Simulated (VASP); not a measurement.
# CaMg (P4mm) in VASP: further runs

CaMg is run at these levels: PBEsol; tasks: single point.

Everything below comes from runs of VASP 6.6.1. Logs are shortened: lines on timing, memory, paths and dates and some standing lists are left out, and cuts for length are marked.

### Step 1. The cell of the first run

The structure is tetragonal, space group P4mm (No. 99). The conventional cell has a = 3.826 Å, b = 3.826 Å, c = 3.826 Å, α = 90.00°, β = 90.00°, γ = 90.00°. Within 4.3 Å of Ca (site symmetry 4mm) lie 8 Mg at 3.26 to 3.36 Å and 6 Ca at 3.83 Å. Within 4.3 Å of Mg (site symmetry 4mm) lie 8 Ca at 3.26 to 3.36 Å and 6 Mg at 3.83 Å.

### Step 2. Single point, PBEsol

INCAR reads:

```
PREC = Accurate
ENCUT = 520
EDIFF = 1E-6
ISMEAR = 0
SIGMA = 0.15
LREAL = False
LASPH = True
NELM = 100
ALGO = Normal
ISIF = 2
LWAVE = False
LCHARG = False
GGA = PS
NBANDS = 13
```

KPOINTS reads:

```
regular mesh
0
Gamma
  12 12 12
```

POSCAR reads:

```
CaMg
1.0
    3.8256756689      0.0000000000      0.0000000000
    0.0000000000      3.8256756689      0.0000000000
    0.0000000000      0.0000000000      3.8256756689
Ca Mg
1 1
Direct
    0.0086551396      0.0000000000      0.0000000000
    0.4857280113      0.5000000000      0.5000000000
```

Potentials or basis: VASP PAW PBE potentials, release 64 (Ca_sv, Mg).

On the command line:

```bash
$ cat potpaw_PBE.64/Ca_sv/POTCAR potpaw_PBE.64/Mg/POTCAR > POTCAR
$ mpirun -np 1 vasp_std > vasp.out
```

OUTCAR:

```text
PREC = Accurate
   ENCUT = 520
   EDIFF = 1E-6
   ISMEAR = 0
   LREAL = False
   LASPH = True
   NELM = 100
   ISIF = 2
   GGA = PS

 ion  position               nearest neighbor table
   1  0.009  0.000  0.000-   2 3.26   2 3.26   2 3.26   2 3.26   2 3.36   2 3.36   2 3.36   2 3.36

   2  0.486  0.500  0.500-   1 3.26   1 3.26   1 3.26   1 3.26   1 3.36   1 3.36   1 3.36   1 3.36

  LATTYP: Found a simple cubic cell.
 ALAT       =     3.8256756689

  Lattice vectors:

 A1 = (   3.8256756689,   0.0000000000,   0.0000000000)
 A2 = (   0.0000000000,   3.8256756689,   0.0000000000)
 A3 = (   0.0000000000,   0.0000000000,   3.8256756689)

Analysis of symmetry for initial positions (statically):
=====================================================================
 Subroutine PRICEL returns:
 Original cell was already a primitive cell.

 Routine SETGRP: Setting up the symmetry group for a
 simple cubic supercell.

 Subroutine GETGRP returns: Found  8 space group operations
 (whereof  8 operations were pure point group operations)
 out of a pool of 48 trial point group operations.

The static configuration has the point symmetry C_4v.

Analysis of symmetry for dynamics (positions and initial velocities):
=====================================================================
 Subroutine PRICEL returns:
 Original cell was already a primitive cell.

 Routine SETGRP: Setting up the symmetry group for a
 simple cubic supercell.

 Subroutine GETGRP returns: Found  8 space group operations
 (whereof  8 operations were pure point group operations)
 out of a pool of 48 trial point group operations.

The dynamic configuration has the point symmetry C_4v.

 Subroutine INISYM returns: Found  8 space group operations
 (whereof  8 operations are pure point group operations),
 and found     1 'primitive' translations

----------------------------------------------------------------------------------------

                                     Primitive cell

  volume of cell :      55.9918

  direct lattice vectors                    reciprocal lattice vectors
     3.825675669  0.000000000  0.000000000     0.261391735  0.000000000  0.000000000
     0.000000000  3.825675669  0.000000000     0.000000000  0.261391735  0.000000000
     0.000000000  0.000000000  3.825675669     0.000000000  0.000000000  0.261391735

  length of vectors
     3.825675669  3.825675669  3.825675669     0.261391735  0.261391735  0.261391735

[... 83 lines left out ...]
   NSW    =      0    number of steps for IOM
   IBRION =     -1    ionic relax: 0-MD 1-quasi-New 2-CG
   NFREE  =      0    steps in history (QN), initial steepest desc. (CG)
   ISIF   =      2    stress and relaxation
   ISYM   =      2    0-nonsym 1-usesym 2-fastsym
   POTIM  = 0.5000    time-step for ionic-motion
   TEBEG  =    0.0;   TEEND  =   0.0 temperature during run
   PSTRESS=    0.0 pullay stress
   NELECT =      12.0000    total number of electrons
   NUPDOWN=      -1.0000    fix difference up-down
   EMIN   =  10.00;   EMAX   =-10.00  energy-range for DOS
   EFERMI =   0.00;   METHOD = LEGACY
   ISMEAR =     0;   SIGMA  =   0.15  broadening in eV -4-tet -1-fermi 0-gaus
   EFERMI_NEDOS =   21; number of points for ismear=-14 and -15
   IALGO  =     38    algorithm
   IMIX   =      4    mixing-type and parameters
     AMIX     =   0.40;   BMIX     =  1.00
     AMIX_MAG =   1.60;   BMIX_MAG =  1.00
  volume/ion in A,a.u.               =      28.00       188.93
  Fermi-wavevector in a.u.,A,eV,Ry     =   0.979701  1.851367 13.059076  0.959815
  Thomas-Fermi vector in A             =   2.110575
   LORBIT       =      0    0 simple, 1 ext, 2 COOP (PROOUT), +10 PAW based schemes
   GGA     = PS    functional components
   LHFCALC =     F    Hartree Fock is set to
   AEXX    =    0.0000 exact exchange contribution
   IVDW    =     0    specifies the selected vdW correction
   LEPSILON=     F    determine dielectric tensor
   LRPA    =     F    only Hartree local field effects (RPA)
 non-spin polarized calculation
 Gauss-broadening in eV      SIGMA  =   0.15
  energy-cutoff  :      520.00
  volume of cell :       55.99
 maximum number of plane-waves:      1532
   NGX = 15   NGY = 15   NGZ = 15

 number of electron      12.0000001 magnetization

 Free energy of the ion-electron system (eV)
  ---------------------------------------------------
  ext. energy  EPLUGINS =         0.00000000
  ---------------------------------------------------
  free energy    TOTEN  =        -3.99784862 eV

  energy without entropy =       -3.97925036  energy(sigma->0) =       -3.98854949

 E-fermi :   2.5770     XC(G=0):  -8.5909

 val. band max:        2.5640177910   @ k =   0.3333   0.3333   0.0833
 cond. band min:       2.5814098155   @ k =   0.1667   0.3333   0.3333
 fundamental gap:      0.0173920245
 Fermi energy:         2.5769717014

 k-point     1 :       0.0000    0.0000    0.0000
  band No.  band energies     occupation
      1     -38.4504      2.00000
      2     -19.5150      2.00000
      3     -19.5150      2.00000
      4     -19.5150      2.00000
      5      -2.8170      2.00000
      6       3.5376      0.00000
      7       3.5379      0.00000
      8       6.6991      0.00000
      9       6.6991      0.00000
     10       6.7108      0.00000
     11       7.0511      0.00000
     12       7.0578      0.00000
     13       7.0578      0.00000
[... 354 lines left out ...]
  band No.  band energies     occupation
      1     -38.4448      2.00000
      2     -19.5955      2.00000
      3     -19.5149      2.00000
      4     -19.5073      2.00000
      5      -1.5276      2.00000
      6       1.6062      2.00000
      7       4.0550      0.00000
      8       5.0937      0.00000
      9       5.2746      0.00000
     10       6.7182      0.00000
     11       7.0774      0.00000
     12       8.8588      0.00000
     13       9.4099      0.00000

 [... further k-points ...]
[... 5 lines left out ...]
  --------------------------------------------------------------------------------------
  -------------------------------------------------------------------------------------
  Total        0.8346667      0.8721734      0.8721734      0.0000000      0.0000000      0.0000000
  in kB       23.8835680     24.9568055     24.9568055      0.0000000      0.0000000      0.0000000
  external PRESSURE =      24.5990597 kB  Pullay stress =       0.0000000 kB

 VOLUME and BASIS-vectors are now :
 -----------------------------------------------------------------------------
  energy-cutoff  :      520.00
  volume of cell :       55.99
      direct lattice vectors                 reciprocal lattice vectors
     3.825675669  0.000000000  0.000000000     0.261391735  0.000000000  0.000000000
     0.000000000  3.825675669  0.000000000     0.000000000  0.261391735  0.000000000
     0.000000000  0.000000000  3.825675669     0.000000000  0.000000000  0.261391735

 POSITION                                       TOTAL-FORCE (eV/Angst)
 -----------------------------------------------------------------------------------
      0.03311      0.00000      0.00000        -0.253530     -0.000000      0.000000
      1.85824      1.91284      1.91284         0.253530      0.000000     -0.000000
 -----------------------------------------------------------------------------------
    total drift:                               -0.000093     -0.000000      0.000000

  FREE ENERGIE OF THE ION-ELECTRON SYSTEM (eV)
  ---------------------------------------------------
  free  energy   TOTEN  =        -3.9978486196 eV

  energy  without entropy=       -3.9792503622  energy(sigma->0) =       -3.98854949
```

OSZICAR:

```text
N       E                     dE             d eps       ncg     rms          rms(c)
DAV:   1     0.705413780088E+02    0.70541E+02   -0.54701E+03  5096   0.810E+02
DAV:   2    -0.205999774601E+01   -0.72601E+02   -0.71322E+02  5796   0.204E+02
DAV:   3    -0.398080040951E+01   -0.19208E+01   -0.18960E+01  8061   0.307E+01
DAV:   4    -0.405619432000E+01   -0.75394E-01   -0.75266E-01  6252   0.524E+00
DAV:   5    -0.405819128352E+01   -0.19970E-02   -0.19963E-02  7526   0.698E-01    0.256E+00
DAV:   6    -0.401300698168E+01    0.45184E-01   -0.43098E-02  6068   0.168E+00    0.161E+00
DAV:   7    -0.399915214982E+01    0.13855E-01   -0.46969E-02  6329   0.175E+00    0.208E-01
DAV:   8    -0.399786205324E+01    0.12901E-02   -0.42985E-03  6200   0.636E-01    0.285E-02
DAV:   9    -0.399785256207E+01    0.94912E-05   -0.31080E-04  7348   0.114E-01    0.217E-02
DAV:  10    -0.399784920413E+01    0.33579E-05   -0.40212E-05  6093   0.620E-02    0.296E-03
DAV:  11    -0.399784861956E+01    0.58457E-06   -0.17688E-06  5860   0.117E-02
   1 F= -.39978486E+01 E0= -.39885495E+01  d E =-.185983E-01
```

stdout:

```text
POSCAR found type information on POSCAR CaMg
 POSCAR found :  2 types and       2 ions
 scaLAPACK will be used
 -----------------------------------------------------------------------------
|                                                                             |
|                                                                             |
|     You enforced a specific xc type in the INCAR file but a different       |
|     I HOPE YOU KNOW WHAT YOU ARE DOING!                                     |
|                                                                             |
 -----------------------------------------------------------------------------

 LDA part: xc-table for (Slater+PW92), standard interpolation
 POSCAR, INCAR and KPOINTS ok, starting setup
 FFT: planning ... GRIDC
 FFT: planning ... GRID_SOFT
 FFT: planning ... GRID
 WAVECAR not read
 entering main loop
```

Wall time 56 s (1 thread of AMD EPYC 7R13 (Zen 3), shared host); peak memory 0.25 GiB.

What came out:

```yaml
Free_energy: -3.9978 eV
Pressure: 2.5 GPa
Largest_force: 0.254 eV/Å
Band_gap_on_the_k_mesh: zero (band 6 reaches 3.54 eV, above the bottom of band 7 at 2.18 eV)
```

Forces on the atoms (eV/Å):
```
Ca  -0.254  0.000  0.000
Mg   0.254  0.000  0.000
```

Caveat: the PAW data sets were made with another functional, which shifts forces and pressure a little.

### Step 3. Single point, PBEsol

This run uses another cell than the first one, of 30.21 Å³/atom, 1.079 times its volume.

INCAR reads:

```
SYSTEM = CaMg
PREC = Accurate
ENCUT = 520
EDIFF = 1E-7
ISMEAR = 0
SIGMA = 0.15
LREAL = .FALSE.
LASPH = .TRUE.
NELM = 100
ALGO = Normal
ISIF = 2
LWAVE = .FALSE.
LCHARG = .FALSE.
GGA = PS
NBANDS = 13
```

KPOINTS reads:

```
regular mesh
0
G
  12 12 12
  0 0 0
```

POSCAR reads:

```
CaMg
1.0
    3.9237699168      0.0000000000      0.0000000000
    0.0000000000      3.9237699168      0.0000000000
    0.0000000000      0.0000000000      3.9237699168
Ca Mg
1 1
Direct
    0.0086551396      0.0000000000      0.0000000000
    0.4857280113      0.5000000000      0.5000000000
```

Potentials or basis: VASP PAW PBE potentials, release 64 (Ca_sv, Mg).

On the command line:

```bash
$ cat potpaw_PBE.64/Ca_sv/POTCAR potpaw_PBE.64/Mg/POTCAR > POTCAR
$ mpirun -np 1 vasp_std > vasp.out
```

OUTCAR:

```text
SYSTEM = CaMg
   PREC = Accurate
   ENCUT = 520
   EDIFF = 1E-7
   ISMEAR = 0
   LREAL = .FALSE.
   LASPH = .TRUE.
   NELM = 100
   ISIF = 2
   GGA = PS

 ion  position               nearest neighbor table
   1  0.009  0.000  0.000-   2 3.35   2 3.35   2 3.35   2 3.35
   2  0.486  0.500  0.500-   1 3.35   1 3.35   1 3.35   1 3.35

  LATTYP: Found a simple cubic cell.
 ALAT       =     3.9237699168

  Lattice vectors:

 A1 = (   3.9237699168,   0.0000000000,   0.0000000000)
 A2 = (   0.0000000000,   3.9237699168,   0.0000000000)
 A3 = (   0.0000000000,   0.0000000000,   3.9237699168)

Analysis of symmetry for initial positions (statically):
=====================================================================
 Subroutine PRICEL returns:
 Original cell was already a primitive cell.

 Routine SETGRP: Setting up the symmetry group for a
 simple cubic supercell.

 Subroutine GETGRP returns: Found  8 space group operations
 (whereof  8 operations were pure point group operations)
 out of a pool of 48 trial point group operations.

The static configuration has the point symmetry C_4v.

Analysis of symmetry for dynamics (positions and initial velocities):
[... 165 lines left out ...]
 Fermi energy:         2.2396034938

 k-point     1 :       0.0000    0.0000    0.0000
  band No.  band energies     occupation
      1     -38.9901      2.00000
      2     -20.0498      2.00000
      3     -20.0496      2.00000
      4     -20.0496      2.00000
      5      -2.9660      2.00000
      6       3.2453      0.00000
      7       3.2457      0.00000
      8       6.1406      0.00000
      9       6.1406      0.00000
     10       6.1569      0.00000
     11       6.4077      0.00000
     12       6.4177      0.00000
     13       6.4177      0.00000
[... 354 lines left out ...]
  band No.  band energies     occupation
      1     -38.9862      2.00000
      2     -20.1097      2.00000
      3     -20.0497      2.00000
      4     -20.0439      2.00000
      5      -1.7511      2.00000
      6       1.2758      2.00000
      7       3.7130      0.00000
      8       4.6499      0.00000
      9       4.8175      0.00000
     10       6.1632      0.00000
     11       6.4584      0.00000
     12       8.1332      0.00000
     13       8.7423      0.00000

 [... further k-points ...]
[... 5 lines left out ...]
  --------------------------------------------------------------------------------------
  -------------------------------------------------------------------------------------
  Total        0.0199353      0.0492921      0.0492921     -0.0000000      0.0000000      0.0000000
  in kB        0.5287161      1.3073065      1.3073065     -0.0000000      0.0000000      0.0000000
  external PRESSURE =       1.0477764 kB  Pullay stress =       0.0000000 kB

 VOLUME and BASIS-vectors are now :
 -----------------------------------------------------------------------------
  energy-cutoff  :      520.00
  volume of cell :       60.41
      direct lattice vectors                 reciprocal lattice vectors
     3.923769917  0.000000000  0.000000000     0.254856941  0.000000000  0.000000000
     0.000000000  3.923769917  0.000000000     0.000000000  0.254856941  0.000000000
     0.000000000  0.000000000  3.923769917     0.000000000  0.000000000  0.254856941

 POSITION                                       TOTAL-FORCE (eV/Angst)
 -----------------------------------------------------------------------------------
      0.03396      0.00000      0.00000        -0.212886      0.000000      0.000000
      1.90588      1.96188      1.96188         0.212886     -0.000000     -0.000000
 -----------------------------------------------------------------------------------
    total drift:                               -0.000018     -0.000000     -0.000000

  FREE ENERGIE OF THE ION-ELECTRON SYSTEM (eV)
  ---------------------------------------------------
  free  energy   TOTEN  =        -4.0320076115 eV

  energy  without entropy=       -4.0135152912  energy(sigma->0) =       -4.02276145
```

stdout:

```text
POSCAR found type information on POSCAR CaMg
 POSCAR found :  2 types and       2 ions
 scaLAPACK will be used
 -----------------------------------------------------------------------------
|                                                                             |
|                                                                             |
|     You enforced a specific xc type in the INCAR file but a different       |
|     I HOPE YOU KNOW WHAT YOU ARE DOING!                                     |
|                                                                             |
 -----------------------------------------------------------------------------

 LDA part: xc-table for (Slater+PW92), standard interpolation
 POSCAR, INCAR and KPOINTS ok, starting setup
 FFT: planning ... GRIDC
 FFT: planning ... GRID_SOFT
 FFT: planning ... GRID
 WAVECAR not read
 entering main loop
```

Run time: 2.1 min. Hardware: 1 thread of AMD EPYC 7R13 (Zen 3), shared host; peak memory 0.27 GiB.

What came out:

* Free energy: -4.0320 eV
* Pressure: 0.1 GPa
* Largest force: 0.213 eV/Å
* Band gap on the k mesh: zero (band 6 reaches 3.25 eV, above the bottom of band 7 at 1.93 eV)

Forces on the atoms (eV/Å):
```
Ca  -0.213  0.000  0.000
Mg   0.213  0.000  0.000
```

Caveat: the PAW data sets were made with another functional, which shifts forces and pressure a little.
